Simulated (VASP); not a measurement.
# CaMg (P4/mmm) in VASP: a series of runs

Runs on CaMg. Level: PBEsol+D4. Tasks: single point.

Program: VASP 6.6.1. These are calculated values, not measurements. Logs are shortened: lines on timing, memory, paths and dates and some standing lists are left out, and cuts for length are marked.

### 1 The cell of the first run

It takes space group P4/mmm (No. 123, tetragonal). The conventional cell has a = 4.027 Å, b = 4.027 Å, c = 3.862 Å, α = 90.00°, β = 90.00°, γ = 90.00°. Ca (site symmetry 4/mmm) has 8 Mg at 3.44 Å and 6 Ca at 3.86 to 4.03 Å within 4.5 Å. Mg (site symmetry 4/mmm) has 8 Ca at 3.44 Å and 6 Mg at 3.86 to 4.03 Å within 4.5 Å.

### 2 Single point, PBEsol+D4

File INCAR:

```
PREC = Accurate ; ENCUT = 520
EDIFF = 1E-6 ; ISMEAR = -1
SIGMA = 0.25 ; LREAL = False
LASPH = True ; NELM = 100
ALGO = Normal ; ISIF = 2
LWAVE = False ; LCHARG = False
GGA = PS ; IVDW = 13
NBANDS = 13
```

File KPOINTS:

```
Automatic mesh
0
Gamma
  6 6 6
```

File POSCAR:

```
CaMg
1.0
    4.0273720000      0.0000000000      0.0000000000
    0.0000000000      4.0273720000      0.0000000000
    0.0000000000      0.0000000000      3.8616240000
Ca Mg
1 1
Direct
    0.0000000000      0.0000000000      0.5000000000
    0.5000000000      0.5000000000      0.0000000000
```

Potentials or basis: VASP PAW PBE potentials, release 64 (Ca_sv, Mg).

The run is started by

```console
$ cat potpaw_PBE.64/Ca_sv/POTCAR potpaw_PBE.64/Mg/POTCAR > POTCAR
$ mpirun -np 1 vasp_std > vasp.out
```

OUTCAR:

```text
PREC = Accurate
   ENCUT = 520
   EDIFF = 1E-6
   ISMEAR = -1
   LREAL = False
   LASPH = True
   NELM = 100
   ISIF = 2
   GGA = PS
   IVDW = 13

 ion  position               nearest neighbor table
   1  0.000  0.000  0.500-
   2  0.500  0.500  0.000-

  LATTYP: Found a simple tetragonal cell.
 ALAT       =     4.0273720000
 C/A-ratio  =     0.9588446262

  Lattice vectors:

 A1 = (   4.0273720000,   0.0000000000,   0.0000000000)
 A2 = (   0.0000000000,   4.0273720000,   0.0000000000)
 A3 = (   0.0000000000,   0.0000000000,   3.8616240000)

Analysis of symmetry for initial positions (statically):
=====================================================================
 Subroutine PRICEL returns:
 Original cell was already a primitive cell.

 Routine SETGRP: Setting up the symmetry group for a
 simple tetragonal supercell.

 Subroutine GETGRP returns: Found 16 space group operations
 (whereof 16 operations were pure point group operations)
 out of a pool of 16 trial point group operations.

The static configuration has the point symmetry D_4h.

Analysis of symmetry for dynamics (positions and initial velocities):
=====================================================================
 Subroutine PRICEL returns:
 Original cell was already a primitive cell.

 Routine SETGRP: Setting up the symmetry group for a
 simple tetragonal supercell.

 Subroutine GETGRP returns: Found 16 space group operations
 (whereof 16 operations were pure point group operations)
 out of a pool of 16 trial point group operations.

The dynamic configuration has the point symmetry D_4h.

 Subroutine INISYM returns: Found 16 space group operations
 (whereof 16 operations are pure point group operations),
 and found     1 'primitive' translations

----------------------------------------------------------------------------------------

                                     Primitive cell

  volume of cell :      62.6345

  direct lattice vectors                    reciprocal lattice vectors
     4.027372000  0.000000000  0.000000000     0.248300877  0.000000000  0.000000000
     0.000000000  4.027372000  0.000000000     0.000000000  0.248300877  0.000000000
     0.000000000  0.000000000  3.861624000     0.000000000  0.000000000  0.258958407

  length of vectors
     4.027372000  4.027372000  3.861624000     0.248300877  0.248300877  0.258958407

  position of ions in fractional coordinates (direct lattice)
     0.000000000  0.000000000  0.500000000
     0.500000000  0.500000000  0.000000000

  ion indices of the primitive-cell ions
   primitive index   ion index
                 1           1
                 2           2

----------------------------------------------------------------------------------------

 KPOINTS: Automatic mesh

Automatic generation of k-mesh.
 Grid dimensions read from file:
 generate k-points for:    6    6    6

 Generating k-lattice:

  Cartesian coordinates                     Fractional coordinates (reciprocal lattice)
     0.041383480  0.000000000  0.000000000     0.166666667  0.000000000  0.000000000
     0.000000000  0.041383480  0.000000000     0.000000000  0.166666667  0.000000000
     0.000000000  0.000000000  0.043159735     0.000000000  0.000000000  0.166666667

  Length of vectors
     0.041383480  0.041383480  0.043159735

  Shift w.r.t. Gamma in fractional coordinates (k-lattice)
     0.000000000  0.000000000  0.000000000

 Subroutine IBZKPT returns following result:
 ===========================================

 Found     40 irreducible k-points:

 Following reciprocal coordinates:
            Coordinates               Weight
  0.000000  0.000000  0.000000      1.000000
  0.166667  0.000000  0.000000      4.000000
  0.333333  0.000000  0.000000      4.000000
  0.500000  0.000000  0.000000      2.000000
  0.166667  0.166667  0.000000      4.000000
  0.333333  0.166667  0.000000      8.000000
[... 16 lines left out ...]
  0.333333  0.000000  0.333333      8.000000
  0.500000  0.000000  0.333333      4.000000
 [... further k-points ...]
   k-points           NKPTS =     40   k-points in BZ     NKDIM =     40   number of bands    NBANDS=     13
   number of dos      NEDOS =    301   number of ions     NIONS =      2
   total plane-waves  NPLWV =  27000
   dimension x,y,z NGX =    30 NGY =   30 NGZ =   30
   dimension x,y,z NGXF=    60 NGYF=   60 NGZF=   60
   ions per type =               1   1
   NGX,Y,Z   is equivalent  to a cutoff of  12.38, 12.38, 12.92 a.u.
   NGXF,Y,Z  is equivalent  to a cutoff of  24.77, 24.77, 25.83 a.u.
 SYSTEM =  unknown system
   PREC   = accura    normal or accurate (medium, high low for compatibility)
   ISTART =      0    job   : 0-new  1-cont  2-samecut
   ICHARG =      2    charge: 1-file 2-atom 10-const
   ISPIN  =      1    spin polarized calculation?
   LNONCOLLINEAR =      F non collinear calculations
   LSORBIT =      F    spin-orbit coupling
   LASPH  =      T    aspherical Exc in radial PAW
[... 64 lines left out ...]
      6       3.0821      0.03911
      7       3.1640      0.02835
      8       5.8350      0.00000
      9       5.8520      0.00000
     10       5.8520      0.00000
     11       5.9968      0.00000
     12       5.9968      0.00000
     13       6.6320      0.00000

 k-point     2 :       0.1667    0.0000    0.0000
  band No.  band energies     occupation
      1     -39.1901      2.00000
      2     -20.2689      2.00000
      3     -20.2521      2.00000
      4     -20.2420      2.00000
      5      -2.7525      2.00000
      6       2.5103      0.32840
      7       3.2877      0.01738
      8       5.0145      0.00002
      9       5.4068      0.00000
     10       5.6049      0.00000
     11       6.0344      0.00000
     12       6.8634      0.00000
     13       7.4238      0.00000

 k-point     3 :       0.3333    0.0000    0.0000
  band No.  band energies     occupation
      1     -39.1884      2.00000
      2     -20.2996      2.00000
      3     -20.2494      2.00000
      4     -20.2395      2.00000
      5      -1.9465      2.00000
      6       0.9833      1.97760
      7       3.6327      0.00440
      8       4.4635      0.00016
      9       4.8627      0.00003
     10       6.0487      0.00000
     11       6.1122      0.00000
     12       8.0164      0.00000
     13       8.3540      0.00000

 k-point     4 :       0.5000    0.0000    0.0000
  band No.  band energies     occupation
      1     -39.1876      2.00000
      2     -20.3149      2.00000
      3     -20.2481      2.00000
      4     -20.2383      2.00000
      5      -0.9061      1.99999
      6      -0.3820      1.99990
      7       3.8481      0.00186
      8       4.2696      0.00035
      9       4.6681      0.00007
     10       6.1523      0.00000
     11       6.5506      0.00000
     12       7.8173      0.00000
     13       8.9273      0.00000

 k-point     5 :       0.1667    0.1667    0.0000
  band No.  band energies     occupation
      1     -39.1892      2.00000
      2     -20.2679      2.00000
      3     -20.2668      2.00000
      4     -20.2408      2.00000
      5      -2.4804      2.00000
      6       2.5788      0.25992
      7       2.8340      0.10214
      8       4.4488      0.00017
      9       5.3235      0.00001
     10       5.7675      0.00000
     11       6.1940      0.00000
     12       6.5054      0.00000
     13       8.0131      0.00000
[... 257 lines left out ...]
 k-point    22 :       0.1667    0.0000    0.3333
  band No.  band energies     occupation
      1     -39.1857      2.00000
      2     -20.3108      2.00000
      3     -20.2619      2.00000
      4     -20.2458      2.00000
      5      -1.6028      2.00000
      6       1.4660      1.85510
      7       3.1858      0.02601
      8       4.2740      0.00034
      9       4.5866      0.00010
     10       5.5986      0.00000
     11       6.4736      0.00000
     12       7.1269      0.00000
     13       8.6374      0.00000

 k-point    23 :       0.3333    0.0000    0.3333
  band No.  band energies     occupation
      1     -39.1841      2.00000
      2     -20.3072      2.00000
      3     -20.2914      2.00000
      4     -20.2432      2.00000
      5      -0.9067      1.99999
      6       1.7761      1.57480
      7       2.1034      1.00003
      8       3.9875      0.00107
      9       4.7609      0.00005
     10       5.1196      0.00001
     11       6.5098      0.00000
     12       6.8634      0.00000
     13       8.3616      0.00000

 k-point    24 :       0.5000    0.0000    0.3333
  band No.  band energies     occupation
      1     -39.1833      2.00000
      2     -20.3061      2.00000
      3     -20.3053      2.00000
      4     -20.2419      2.00000
      5      -0.1759      1.99978
      6       0.8267      1.98796
      7       2.5827      0.25637
      8       3.4780      0.00816
      9       4.7371      0.00005
     10       5.0707      0.00001
     11       6.6251      0.00000
     12       7.1868      0.00000
     13       7.8176      0.00000

 [... further k-points ...]

------------------------ aborting loop because EDIFF is reached ----------------------------------------

  DFT-D4 for vdW energy calculation

  Edisp (eV):   -0.12302

  FORCE on cell =-STRESS in cart. coord.  units (eV):
  Direction    XX          YY          ZZ          XY          YZ          ZX
  --------------------------------------------------------------------------------------
  -------------------------------------------------------------------------------------
  Total      -0.48691    -0.48691    -0.24463     0.00000     0.00000     0.00000
  in kB     -12.45499   -12.45499    -6.25757     0.00000     0.00000     0.00000
  external pressure =      -10.39 kB  Pullay stress =        0.00 kB

 VOLUME and BASIS-vectors are now :
 -----------------------------------------------------------------------------
  energy-cutoff  :      520.00
  volume of cell :       62.63
      direct lattice vectors                 reciprocal lattice vectors
     4.027372000  0.000000000  0.000000000     0.248300877  0.000000000  0.000000000
     0.000000000  4.027372000  0.000000000     0.000000000  0.248300877  0.000000000
     0.000000000  0.000000000  3.861624000     0.000000000  0.000000000  0.258958407

 POSITION                                       TOTAL-FORCE (eV/Angst)
 -----------------------------------------------------------------------------------
      0.00000      0.00000      1.93081         0.000000      0.000000      0.000000
      2.01369      2.01369      0.00000         0.000000      0.000000      0.000000
 -----------------------------------------------------------------------------------
    total drift:                               -0.000000     -0.000000      0.000000

  FREE ENERGIE OF THE ION-ELECTRON SYSTEM (eV)
  ---------------------------------------------------
  free  energy   TOTEN  =        -4.3141958878 eV

  energy  without entropy=       -3.9914802087  energy(sigma->0) =       -4.15283805
```

It took 19 s on 1 thread of AMD EPYC 7R13 (Zen 3), shared host; peak memory 0.15 GiB.

Results:

```yaml
Free_energy: -4.3142 eV
Pressure: -1.0 GPa
Band_gap_on_the_k_mesh: zero (band 6 reaches 3.08 eV, above the bottom of band 7 at 1.68 eV)
Dispersion_energy_per_atom: -0.062 eV
```

Caveat: the PAW data sets were made with another functional, which shifts forces and pressure a little; pairwise dispersion overbinds metals, which lowers pressure and volume.

### 3 Single point, PBEsol+D4

File INCAR:

```
SYSTEM = CaMg
ALGO = Normal
EDIFF = 1E-6
ENCUT = 520
GGA = PS
ISIF = 2
ISMEAR = -1
IVDW = 13
LASPH = .True.
LCHARG = .False.
LREAL = .False.
LWAVE = .False.
NBANDS = 13
NELM = 100
PREC = Accurate
SIGMA = 0.15
```

File KPOINTS:

```
k-points
0
Gamma
  6 6 6
  0 0 0
```

POSCAR is that of step 2.

Potentials or basis: VASP PAW PBE potentials, release 64 (Ca_sv, Mg).

The run is started by

```console
$ cat potpaw_PBE.64/Ca_sv/POTCAR potpaw_PBE.64/Mg/POTCAR > POTCAR
$ mpirun -np 1 vasp_std > vasp.out
```

Run time: 19 s. Hardware: 1 thread of AMD EPYC 7R13 (Zen 3), shared host; peak memory 0.16 GiB.

Results (log left out):

| Property | Result |
| --- | --- |
| Free energy | -4.2069 eV |
| Pressure | -1.1 GPa |
| Band gap on the k mesh | zero (band 6 reaches 3.07 eV, above the bottom of band 7 at 1.68 eV) |
| Dispersion energy per atom | -0.062 eV |

Stress tensor (GPa, compression positive):
```
-1.27  0.00  0.00
 0.00 -1.27  0.00
 0.00  0.00 -0.67
```

Levels at points of the mesh, in eV from the Fermi level:
| k point | band 3 | band 4 | band 5 | band 6 | band 7 | band 8 | band 9 | band 10 |
| --- | --- | --- | --- | --- | --- | --- | --- | --- |
| (0.00, 0.00, 0.00) | -22.38 | -22.37 | -5.13 | 0.98 | 1.06 | 3.72 | 3.76 | 3.76 |
| (0.50, 0.00, 0.00) | -22.38 | -22.37 | -3.00 | -2.48 | 1.74 | 2.16 | 2.56 | 4.03 |
| (0.50, 0.50, 0.00) | -22.44 | -22.36 | -1.96 | -0.42 | -0.42 | 0.19 | 3.03 | 3.03 |
| (0.00, 0.00, 0.50) | -22.37 | -22.37 | -2.77 | -2.34 | 1.84 | 2.18 | 2.18 | 3.94 |
| (0.50, 0.00, 0.50) | -22.43 | -22.37 | -1.79 | -0.30 | -0.22 | 0.36 | 2.72 | 2.83 |
| (0.50, 0.50, 0.50) | -22.42 | -22.42 | -0.29 | -0.29 | -0.27 | 1.40 | 2.68 | 2.68 |

Caveat: the PAW data sets were made with another functional, which shifts forces and pressure a little; pairwise dispersion overbinds metals, which lowers pressure and volume.

### 4 Single point, PBEsol+D4

File INCAR:

```
SYSTEM = CaMg
PREC = Accurate
ENCUT = 520
EDIFF = 1E-6
ISMEAR = -1
SIGMA = 0.1
LREAL = .False.
LASPH = .True.
NELM = 100
ALGO = Normal
ISIF = 2
LWAVE = .False.
LCHARG = .True.
GGA = PS
IVDW = 13
LELF = .True.
LVHAR = .True.
NBANDS = 13
```

File KPOINTS:

```
Automatic mesh
0
Gamma
  6 6 6
  0 0 0
```

POSCAR is that of step 3.

The run is started by

```console
$ cat potpaw_PBE.64/Ca_sv/POTCAR potpaw_PBE.64/Mg/POTCAR > POTCAR
$ mpirun -np 1 vasp_std > vasp.out
```

Wall time 23 s (1 thread of AMD EPYC 7R13 (Zen 3), shared host); peak memory 0.16 GiB.

The run converged. Its results:

```
Free energy                : -4.1704 eV
Pressure                   : -1.1 GPa
Band gap on the k mesh     : zero (band 6 reaches 3.07 eV, above the bottom of band 7 at 1.68 eV)
Dispersion energy per atom : -0.062 eV
```

Stress tensor (GPa, compression positive):
```
-1.23  0.00  0.00
 0.00 -1.23  0.00
 0.00  0.00 -0.74
```

Levels at points of the mesh, in eV from the Fermi level:
| k point | band 2 | band 3 | band 4 | band 5 | band 6 | band 7 | band 8 | band 9 | band 10 | band 11 |
| --- | --- | --- | --- | --- | --- | --- | --- | --- | --- | --- |
| (0.00, 0.00, 0.00) | -22.39 | -22.39 | -22.38 | -5.12 | 0.98 | 1.06 | 3.71 | 3.76 | 3.76 | 3.88 |
| (0.50, 0.00, 0.00) | -22.45 | -22.38 | -22.37 | -2.99 | -2.47 | 1.74 | 2.16 | 2.56 | 4.03 | 4.43 |
| (0.50, 0.50, 0.00) | -22.44 | -22.44 | -22.37 | -1.96 | -0.41 | -0.41 | 0.20 | 3.03 | 3.03 | 4.49 |
| (0.00, 0.00, 0.50) | -22.47 | -22.38 | -22.38 | -2.76 | -2.33 | 1.83 | 2.18 | 2.18 | 3.93 | 4.78 |
| (0.50, 0.00, 0.50) | -22.46 | -22.44 | -22.37 | -1.78 | -0.30 | -0.22 | 0.37 | 2.72 | 2.82 | 4.56 |
| (0.50, 0.50, 0.50) | -22.45 | -22.43 | -22.43 | -0.29 | -0.29 | -0.27 | 1.41 | 2.69 | 2.69 | 2.70 |

Caveat: the PAW data sets were made with another functional, which shifts forces and pressure a little; pairwise dispersion overbinds metals, which lowers pressure and volume.

### 5 Single point, PBEsol+D4

File INCAR:

```
SYSTEM = CaMg
  PREC = Accurate
  ENCUT = 520
  EDIFF = 1E-6
  ISMEAR = -1
  SIGMA = 0.05
  LREAL = .FALSE.
  LASPH = .TRUE.
  NELM = 60
  ALGO = Normal
  ISIF = 2
  LWAVE = .FALSE.
  LCHARG = .FALSE.
  GGA = PS
  IVDW = 13
  NBANDS = 13
```

File KPOINTS:

```
regular mesh
0
G
  6 6 6
  0 0 0
```

POSCAR is that of step 4.

The run is started by

```console
$ cat potpaw_PBE.64/Ca_sv/POTCAR potpaw_PBE.64/Mg/POTCAR > POTCAR
$ mpirun -np 1 vasp_std > vasp.out
```

Run time: 24 s. Hardware: 1 thread of AMD EPYC 7R13 (Zen 3), shared host; peak memory 0.15 GiB.

Results (log left out):

```
Free energy                : -4.1473 eV
Pressure                   : -1.0 GPa
Band gap on the k mesh     : zero (band 6 reaches 3.06 eV, above the bottom of band 7 at 1.68 eV)
Dispersion energy per atom : -0.062 eV
```

Stress tensor (GPa, compression positive):
```
-1.08  0.00  0.00
 0.00 -1.08  0.00
 0.00  0.00 -0.95
```

Levels at points of the mesh, in eV from the Fermi level:
```tsv
k point	band 2	band 3	band 4	band 5	band 6	band 7	band 8	band 9	band 10	band 11
(0.00, 0.00, 0.00)	-22.40	-22.40	-22.39	-5.12	0.97	1.06	3.71	3.76	3.76	3.87
(0.50, 0.00, 0.00)	-22.46	-22.39	-22.38	-2.99	-2.47	1.73	2.16	2.56	4.02	4.42
(0.50, 0.50, 0.00)	-22.45	-22.45	-22.38	-1.96	-0.41	-0.41	0.20	3.03	3.03	4.48
(0.00, 0.00, 0.50)	-22.48	-22.39	-22.39	-2.76	-2.34	1.83	2.18	2.18	3.93	4.77
(0.50, 0.00, 0.50)	-22.47	-22.45	-22.38	-1.78	-0.30	-0.21	0.36	2.72	2.82	4.55
(0.50, 0.50, 0.50)	-22.46	-22.44	-22.44	-0.28	-0.28	-0.27	1.41	2.68	2.68	2.71
```

Caveat: the PAW data sets were made with another functional, which shifts forces and pressure a little; pairwise dispersion overbinds metals, which lowers pressure and volume.

### 6 Single point, PBEsol+D4

File INCAR:

```
PREC = Accurate
ENCUT = 520
EDIFF = 1E-6
ISMEAR = -1
SIGMA = 0.025
LREAL = F
LASPH = T
NELM = 80
ALGO = Normal
ISIF = 2
LWAVE = F
LCHARG = T
GGA = PS
IVDW = 13
LELF = T
LVHAR = T
NBANDS = 13
```

File KPOINTS:

```
Automatic mesh
0
Gamma
  6 6 6
```

POSCAR is that of step 5.

Potentials or basis: VASP PAW PBE potentials, release 64 (Ca_sv, Mg).

The run is started by

```console
$ cat potpaw_PBE.64/Ca_sv/POTCAR potpaw_PBE.64/Mg/POTCAR > POTCAR
$ mpirun -np 1 vasp_std > vasp.out
```

It took 28 s on 1 thread of AMD EPYC 7R13 (Zen 3), shared host; peak memory 0.15 GiB.

The run converged. Its results:

```yaml
Free_energy: -4.1415 eV
Pressure: -1.0 GPa
Band_gap_on_the_k_mesh: zero (band 6 reaches 3.06 eV, above the bottom of band 7 at 1.68 eV)
Dispersion_energy_per_atom: -0.062 eV
```

Stress tensor (GPa, compression positive):
```
-0.99  0.00  0.00
 0.00 -0.99  0.00
 0.00  0.00 -1.06
```

Levels at points of the mesh, in eV from the Fermi level:
```
           k point  band 4  band 5  band 6  band 7  band 8  band 9
(0.00, 0.00, 0.00)  -22.40   -5.13    0.96    1.04    3.69    3.75
(0.50, 0.00, 0.00)  -22.40   -3.01   -2.48    1.72    2.14    2.54
(0.50, 0.50, 0.00)  -22.39   -1.98   -0.42   -0.42    0.19    3.02
(0.00, 0.00, 0.50)  -22.40   -2.77   -2.35    1.82    2.16    2.16
(0.50, 0.00, 0.50)  -22.40   -1.79   -0.32   -0.22    0.35    2.71
(0.50, 0.50, 0.50)  -22.45   -0.30   -0.30   -0.29    1.40    2.67
```

Caveat: the PAW data sets were made with another functional, which shifts forces and pressure a little; pairwise dispersion overbinds metals, which lowers pressure and volume.

### 7 Overview

```csv
smearing,gap on the mesh (eV),pressure (GPa)
fermi-dirac 0.25 eV,none,-1.0
fermi-dirac 0.15 eV,none,-1.1
fermi-dirac 0.1 eV,none,-1.1
fermi-dirac 0.05 eV,none,-1.0
fermi-dirac 0.025 eV,none,-1.0
```

Alike in all rows: task single point; level PBEsol+D4; potentials or basis VASP PAW PBE potentials, release 64 (Ca_sv, Mg); no spin polarisation; cell as given; k mesh 6 × 6 × 6; cutoff (eV) 520.

Every run on the cell as given and a fine mesh finds a metal.

Caveats: the PAW data sets were made with another functional, which shifts forces and pressure a little; pairwise dispersion overbinds metals, which lowers pressure and volume.

Absolute energies hang on the potentials; compare differences alone.
